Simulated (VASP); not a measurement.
# TaCuN2 (R-3m) in VASP: a series of runs

TaCuN2 is run at these levels: PBEsol; tasks: single point.

All numbers are computed with VASP 6.6.1; they aren't measurements. Logs are shortened: lines on timing, memory, paths and dates and some standing lists are left out, and cuts for length are marked.

## 1. The cell of the first run

It takes space group R-3m (No. 166, trigonal). Conventional cell: a = 3.045 Å, b = 3.045 Å, c = 17.139 Å, α = 90.00°, β = 90.00°, γ = 120.00°. Within 2.7 Å of Ta (site symmetry -3m) lie 6 N at 2.06 Å. Cu (site symmetry -3m) has 2 N at 1.79 Å within 2.4 Å. Within 2.4 Å of N (site symmetry 3m) lie 1 Cu at 1.79 Å and 3 Ta at 2.06 Å.

## 2. Single point, PBEsol

Contents of INCAR:

```
ALGO     = Normal         # electronic algorithm
EDIFF    = 1E-7           # SCF threshold, eV
ENCUT    = 520            # plane-wave cutoff, eV
GGA      = PS             # functional
ISIF     = 2              # what is computed and relaxed
ISMEAR   = 0              # smearing method
LASPH    = T              # aspherical terms in the spheres
LCHARG   = F              # write CHGCAR
LREAL    = F              # projectors in reciprocal space
LWAVE    = F              # write WAVECAR
NBANDS   = 24             # bands
NELM     = 80             # most SCF steps
PREC     = Accurate       # precision mode
SIGMA    = 0.01           # smearing width, eV
```

Contents of KPOINTS:

```
k-points
0
Gamma
  12 12 12
```

Contents of POSCAR:

```
TaCuN2
1.0
    1.5226699897      0.8791139284      5.7131292872
   -1.5226699897      0.8791139284      5.7131292872
    0.0000000000     -1.7582278569      5.7131292872
Ta Cu N
1 1 2
Direct
    0.5000000000      0.5000000000      0.5000000000
    0.0000000000      0.0000000000      0.0000000000
    0.1045183985      0.1045183985      0.1045183985
    0.8954816015      0.8954816015      0.8954816015
```

Potentials or basis: VASP PAW PBE potentials, release 64 (Ta_pv, Cu, N).

The run is started by

```console
$ cat potpaw_PBE.64/Ta_pv/POTCAR potpaw_PBE.64/Cu/POTCAR potpaw_PBE.64/N/POTCAR > POTCAR
$ mpirun -np 1 vasp_std > vasp.out
```

OUTCAR:

```text
EDIFF = 1E-7
   ENCUT = 520
   GGA = PS
   ISIF = 2
   ISMEAR = 0
   LASPH = T
   LREAL = F
   NELM = 80
   PREC = Accurate

 ion  position               nearest neighbor table
   1  0.500  0.500  0.500-   3 2.06   4 2.06   3 2.06   3 2.06   4 2.06   4 2.06
   2  0.000  0.000  0.000-   3 1.79   4 1.79
   3  0.105  0.105  0.105-   2 1.79   1 2.06   1 2.06   1 2.06
   4  0.895  0.895  0.895-   2 1.79   1 2.06   1 2.06   1 2.06

  LATTYP: Found a trigonal (rhomboedric) cell.
 ALAT       =     5.9775589875
 COS(alpha) =     0.8702241652

  Lattice vectors:

 A1 = (   1.5226699897,   0.8791139284,   5.7131292872)
 A2 = (  -1.5226699897,   0.8791139284,   5.7131292872)
 A3 = (   0.0000000000,  -1.7582278569,   5.7131292872)

Analysis of symmetry for initial positions (statically):
=====================================================================
 Subroutine PRICEL returns:
 Original cell was already a primitive cell.

 Routine SETGRP: Setting up the symmetry group for a
 trigonal (rhombohedral) supercell.

 Subroutine GETGRP returns: Found 12 space group operations
 (whereof 12 operations were pure point group operations)
 out of a pool of 12 trial point group operations.

The static configuration has the point symmetry D_3d.

Analysis of symmetry for dynamics (positions and initial velocities):
=====================================================================
 Subroutine PRICEL returns:
 Original cell was already a primitive cell.

 Routine SETGRP: Setting up the symmetry group for a
 trigonal (rhombohedral) supercell.

 Subroutine GETGRP returns: Found 12 space group operations
 (whereof 12 operations were pure point group operations)
 out of a pool of 12 trial point group operations.

The dynamic configuration has the point symmetry D_3d.

 Subroutine INISYM returns: Found 12 space group operations
 (whereof 12 operations are pure point group operations),
 and found     1 'primitive' translations

----------------------------------------------------------------------------------------

                                     Primitive cell

  volume of cell :      45.8856

  direct lattice vectors                    reciprocal lattice vectors
     1.522669990  0.879113928  5.713129287     0.328370562  0.189584832  0.058345141
    -1.522669990  0.879113928  5.713129287    -0.328370562  0.189584832  0.058345141
     0.000000000 -1.758227857  5.713129287     0.000000000 -0.379169665  0.058345141

  length of vectors
     5.977558987  5.977558987  5.977558987     0.383632363  0.383632363  0.383632363

  position of ions in fractional coordinates (direct lattice)
     0.500000000  0.500000000  0.500000000
     0.000000000  0.000000000  0.000000000
     0.104518398  0.104518398  0.104518398
     0.895481602  0.895481602  0.895481602

  ion indices of the primitive-cell ions
   primitive index   ion index
                 1           1
                 2           2
                 3           3
                 4           4

----------------------------------------------------------------------------------------

 KPOINTS: k-points

Automatic generation of k-mesh.
 Grid dimensions read from file:
 generate k-points for:   12   12   12

 Generating k-lattice:

  Cartesian coordinates                     Fractional coordinates (reciprocal lattice)
     0.027364213  0.015798736  0.004862095     0.083333333  0.000000000  0.000000000
    -0.027364213  0.015798736  0.004862095     0.000000000  0.083333333  0.000000000
     0.000000000 -0.031597472  0.004862095     0.000000000  0.000000000  0.083333333

  Length of vectors
     0.031969364  0.031969364  0.031969364

  Shift w.r.t. Gamma in fractional coordinates (k-lattice)
     0.000000000  0.000000000  0.000000000

 Subroutine IBZKPT returns following result:
 ===========================================

 Found    189 irreducible k-points:

 Following reciprocal coordinates:
            Coordinates               Weight
  0.000000  0.000000  0.000000      1.000000
  0.083333 -0.000000  0.000000      6.000000
  0.166667 -0.000000 -0.000000      6.000000
  0.250000 -0.000000 -0.000000      6.000000
  0.333333 -0.000000  0.000000      6.000000
  0.416667 -0.000000  0.000000      6.000000
[... 16 lines left out ...]
  0.500000  0.166667  0.000000     12.000000
 -0.416667  0.166667 -0.000000     12.000000
 [... further k-points ...]
   k-points           NKPTS =    189   k-points in BZ     NKDIM =    189   number of bands    NBANDS=     24
   number of dos      NEDOS =    301   number of ions     NIONS =      4
   total plane-waves  NPLWV = 110592
   dimension x,y,z NGX =    48 NGY =   48 NGZ =   48
   dimension x,y,z NGXF=    96 NGYF=   96 NGZF=   96
   ions per type =               1   1   2
   NGX,Y,Z   is equivalent  to a cutoff of  13.35, 13.35, 13.35 a.u.
   NGXF,Y,Z  is equivalent  to a cutoff of  26.70, 26.70, 26.70 a.u.
 SYSTEM =  unknown system
   PREC   = accura    normal or accurate (medium, high low for compatibility)
   ISTART =      0    job   : 0-new  1-cont  2-samecut
   ICHARG =      2    charge: 1-file 2-atom 10-const
   ISPIN  =      1    spin polarized calculation?
   LNONCOLLINEAR =      F non collinear calculations
   LSORBIT =      F    spin-orbit coupling
   LASPH  =      T    aspherical Exc in radial PAW
   ENCUT  =  520.0 eV  38.22 Ry    6.18 a.u.  11.11 11.11 11.11*2*pi/ulx,y,z
   NELM   =     80;   NELMIN=  2; NELMDL= -5     # of ELM steps
   EDIFF  = 0.1E-06   stopping-criterion for ELM
   LREAL  =      F    real-space projection
   EDIFFG = 0.1E-05   stopping-criterion for IOM
   NSW    =      0    number of steps for IOM
   IBRION =     -1    ionic relax: 0-MD 1-quasi-New 2-CG
   NFREE  =      0    steps in history (QN), initial steepest desc. (CG)
   ISIF   =      2    stress and relaxation
   ISYM   =      2    0-nonsym 1-usesym 2-fastsym
   POTIM  = 0.5000    time-step for ionic-motion
   TEBEG  =    0.0;   TEEND  =   0.0 temperature during run
   PSTRESS=    0.0 pullay stress
   NELECT =      32.0000    total number of electrons
   NUPDOWN=      -1.0000    fix difference up-down
   EMIN   =  10.00;   EMAX   =-10.00  energy-range for DOS
   EFERMI =   0.00;   METHOD = LEGACY
   ISMEAR =     0;   SIGMA  =   0.01  broadening in eV -4-tet -1-fermi 0-gaus
   EFERMI_NEDOS =   21; number of points for ismear=-14 and -15
   IALGO  =     38    algorithm
   IMIX   =      4    mixing-type and parameters
     AMIX     =   0.40;   BMIX     =  1.00
     AMIX_MAG =   1.60;   BMIX_MAG =  1.00
  volume/ion in A,a.u.               =      11.47        77.41
  Fermi-wavevector in a.u.,A,eV,Ry     =   1.451775  2.743458 28.676340  2.107652
  Thomas-Fermi vector in A             =   2.569234
   LORBIT       =      0    0 simple, 1 ext, 2 COOP (PROOUT), +10 PAW based schemes
   GGA     = PS    functional components
   LHFCALC =     F    Hartree Fock is set to
   AEXX    =    0.0000 exact exchange contribution
   IVDW    =     0    specifies the selected vdW correction
   LEPSILON=     F    determine dielectric tensor
   LRPA    =     F    only Hartree local field effects (RPA)
 non-spin polarized calculation
 Gauss-broadening in eV      SIGMA  =   0.01
  energy-cutoff  :      520.00
  volume of cell :       45.89
 maximum number of plane-waves:      1258
 NGX is ok and might be reduce to    48
   NGX = 23   NGY = 23   NGZ = 23

 number of electron      31.9999995 magnetization

 Free energy of the ion-electron system (eV)
  ---------------------------------------------------
  ext. energy  EPLUGINS =         0.00000000
  ---------------------------------------------------
  free energy    TOTEN  =       -36.34176922 eV

  energy without entropy =      -36.34176922  energy(sigma->0) =      -36.34176922

 E-fermi :   5.8714     XC(G=0): -12.1656

 val. band max:        5.8135370081   @ k =   0.5000   0.5000   0.5000
 cond. band min:       6.0254485082   @ k =   0.5000  -0.0000  -0.0000
 fundamental gap:      0.2119115001
 Fermi energy:         5.8714365598

 k-point     1 :       0.0000    0.0000    0.0000
  band No.  band energies     occupation
      1     -29.4847      2.00000
      2     -29.0719      2.00000
      3     -29.0719      2.00000
      4     -10.9842      2.00000
      5      -7.9647      2.00000
      6      -2.5563      2.00000
[... 16 lines left out ...]
     23      14.0650      0.00000
     24      15.8178      0.00000

 k-point     2 :       0.0833   -0.0000    0.0000
  band No.  band energies     occupation
      1     -29.4737      2.00000
      2     -29.1331      2.00000
      3     -29.0846      2.00000
      4     -10.8292      2.00000
      5      -8.0498      2.00000
      6      -2.4094      2.00000
[... 16 lines left out ...]
     23      14.8435      0.00000
     24      15.8442      0.00000

 k-point     3 :       0.1667   -0.0000   -0.0000
  band No.  band energies     occupation
      1     -29.4438      2.00000
      2     -29.2967      2.00000
      3     -29.1192      2.00000
      4     -10.4041      2.00000
      5      -8.2742      2.00000
      6      -1.9939      2.00000
[... 16 lines left out ...]
     23      15.7499      0.00000
     24      16.1099      0.00000
[... 514 lines left out ...]
 k-point    23 :       0.5000    0.1667    0.0000
  band No.  band energies     occupation
      1     -29.8155      2.00000
      2     -29.3780      2.00000
      3     -29.3153      2.00000
      4      -9.0821      2.00000
      5      -8.4772      2.00000
      6      -0.9368      2.00000
[... 16 lines left out ...]
     23      15.2691      0.00000
     24      16.0815      0.00000

 k-point    24 :      -0.4167    0.1667   -0.0000
  band No.  band energies     occupation
      1     -29.8505      2.00000
      2     -29.3995      2.00000
      3     -29.3065      2.00000
      4      -9.1454      2.00000
      5      -8.2953      2.00000
      6      -1.1612      2.00000
[... 16 lines left out ...]
     23      15.1706      0.00000
     24      16.1443      0.00000

 [... further k-points ...]

------------------------ aborting loop because EDIFF is reached ----------------------------------------

  FORCE on cell =-STRESS in cart. coord.  units (eV):
  Direction    XX          YY          ZZ          XY          YZ          ZX
  --------------------------------------------------------------------------------------
  -------------------------------------------------------------------------------------
  Total        4.5283169      4.5283169      4.6768153      0.0000000     -0.0000000      0.0000000
  in kB      158.1142970    158.1142970    163.2993866      0.0000000     -0.0000000      0.0000000
  external PRESSURE =     159.8426602 kB  Pullay stress =       0.0000000 kB

 VOLUME and BASIS-vectors are now :
 -----------------------------------------------------------------------------
  energy-cutoff  :      520.00
  volume of cell :       45.89
      direct lattice vectors                 reciprocal lattice vectors
     1.522669990  0.879113928  5.713129287     0.328370562  0.189584832  0.058345141
    -1.522669990  0.879113928  5.713129287    -0.328370562  0.189584832  0.058345141
     0.000000000 -1.758227857  5.713129287     0.000000000 -0.379169665  0.058345141

 POSITION                                       TOTAL-FORCE (eV/Angst)
 -----------------------------------------------------------------------------------
      0.00000     -0.00000      8.56969         0.000000      0.000000      0.000000
      0.00000      0.00000      0.00000         0.000000      0.000000      0.000000
      0.00000     -0.00000      1.79138         0.000000      0.000000     -0.032131
      0.00000     -0.00000     15.34801         0.000000     -0.000000      0.032131
 -----------------------------------------------------------------------------------
    total drift:                               -0.000000     -0.000000      0.000000

  FREE ENERGIE OF THE ION-ELECTRON SYSTEM (eV)
  ---------------------------------------------------
  free  energy   TOTEN  =       -36.3417692216 eV

  energy  without entropy=      -36.3417692216  energy(sigma->0) =      -36.34176922
```

It took 17 min on 1 thread of Oxide Virtual Turin-like, shared host; peak memory 0.45 GiB.

Results:

```
Free energy            : -36.3418 eV
Pressure               : 16.0 GPa
Largest force          : 0.032 eV/Å
Band gap on the k mesh : 0.21 eV (least direct gap 0.64 eV)
```

Forces on the atoms (eV/Å):
```
Ta   0.000  0.000  0.000
Cu   0.000  0.000  0.000
N    0.000  0.000 -0.032
N    0.000  0.000  0.032
```

Caveat: the cell stands under pressure; the PAW data sets were made with another functional, which shifts forces and pressure a little; spin-orbit coupling is left out, which moves the levels of the heavy elements. A k mesh can miss the band edges.

## 3. Single point, PBEsol

This run uses another cell than the first one, of 11.78 Å³/atom.

Contents of INCAR:

```
ALGO     = Normal         # electronic algorithm
EDIFF    = 1E-6           # SCF threshold, eV
ENCUT    = 520            # plane-wave cutoff, eV
GGA      = PS             # functional
ISIF     = 2              # what is computed and relaxed
ISMEAR   = 0              # smearing method
LASPH    = True           # aspherical terms in the spheres
LCHARG   = False          # write CHGCAR
LREAL    = False          # projectors in reciprocal space
LWAVE    = False          # write WAVECAR
NBANDS   = 24             # bands
NELM     = 80             # most SCF steps
PREC     = Accurate       # precision mode
SIGMA    = 0.02           # smearing width, eV
```

KPOINTS is that of step 2.

Contents of POSCAR:

```
TaCuN2
1.0
    1.5393404353      0.8887386147      5.7417787478
   -1.5393404353      0.8887386147      5.7417787478
    0.0000000000     -1.7774772294      5.7417787477
Ta Cu N
1 1 2
Direct
    0.5000000000      0.5000000000      0.5000000000
    0.0000000000      0.0000000000      0.0000000000
    0.1049836338      0.1049836338      0.1049836338
    0.8950163662      0.8950163662      0.8950163662
```

Potentials or basis: VASP PAW PBE potentials, release 64 (Ta_pv, Cu, N).

The run is started by

```console
$ cat potpaw_PBE.64/Ta_pv/POTCAR potpaw_PBE.64/Cu/POTCAR potpaw_PBE.64/N/POTCAR > POTCAR
$ mpirun -np 1 vasp_std > vasp.out
```

Wall time 13 min (1 thread of Oxide Virtual Turin-like, shared host); peak memory 0.45 GiB.

Results (log left out):

```yaml
Free_energy: -36.4374 eV
Pressure: 8.8 GPa
Largest_force: 0.024 eV/Å
Band_gap_on_the_k_mesh: 0.29 eV (least direct gap 0.71 eV)
```

Forces on the atoms (eV/Å):
```
Ta   0.000  0.000  0.000
Cu   0.000  0.000  0.000
N    0.000  0.000 -0.024
N    0.000  0.000  0.024
```

Stress tensor (GPa, compression positive):
```
8.66 0.00 0.00
0.00 8.66 0.00
0.00 0.00 9.18
```

Levels at points of the mesh, in eV from the valence-band top:
```tsv
k point	band 13	band 14	band 15	band 16	band 17	band 18	band 19	band 20
(0.00, 0.00, 0.00)	-1.97	-1.97	-1.09	-1.09	1.27	1.27	1.45	4.65
(0.50, 0.00, 0.00)	-1.62	-1.11	-0.62	-0.42	0.29	3.36	3.69	3.91
(0.50, 0.50, 0.00)	-2.07	-1.75	-1.62	-1.01	1.17	3.26	3.63	3.70
(0.50, 0.50, 0.50)	-2.15	-2.15	0.00	0.00	1.20	1.20	3.03	4.85
```

Caveat: the cell stands under pressure; the PAW data sets were made with another functional, which shifts forces and pressure a little; spin-orbit coupling is left out, which moves the levels of the heavy elements.

[end of part 1 of 2]
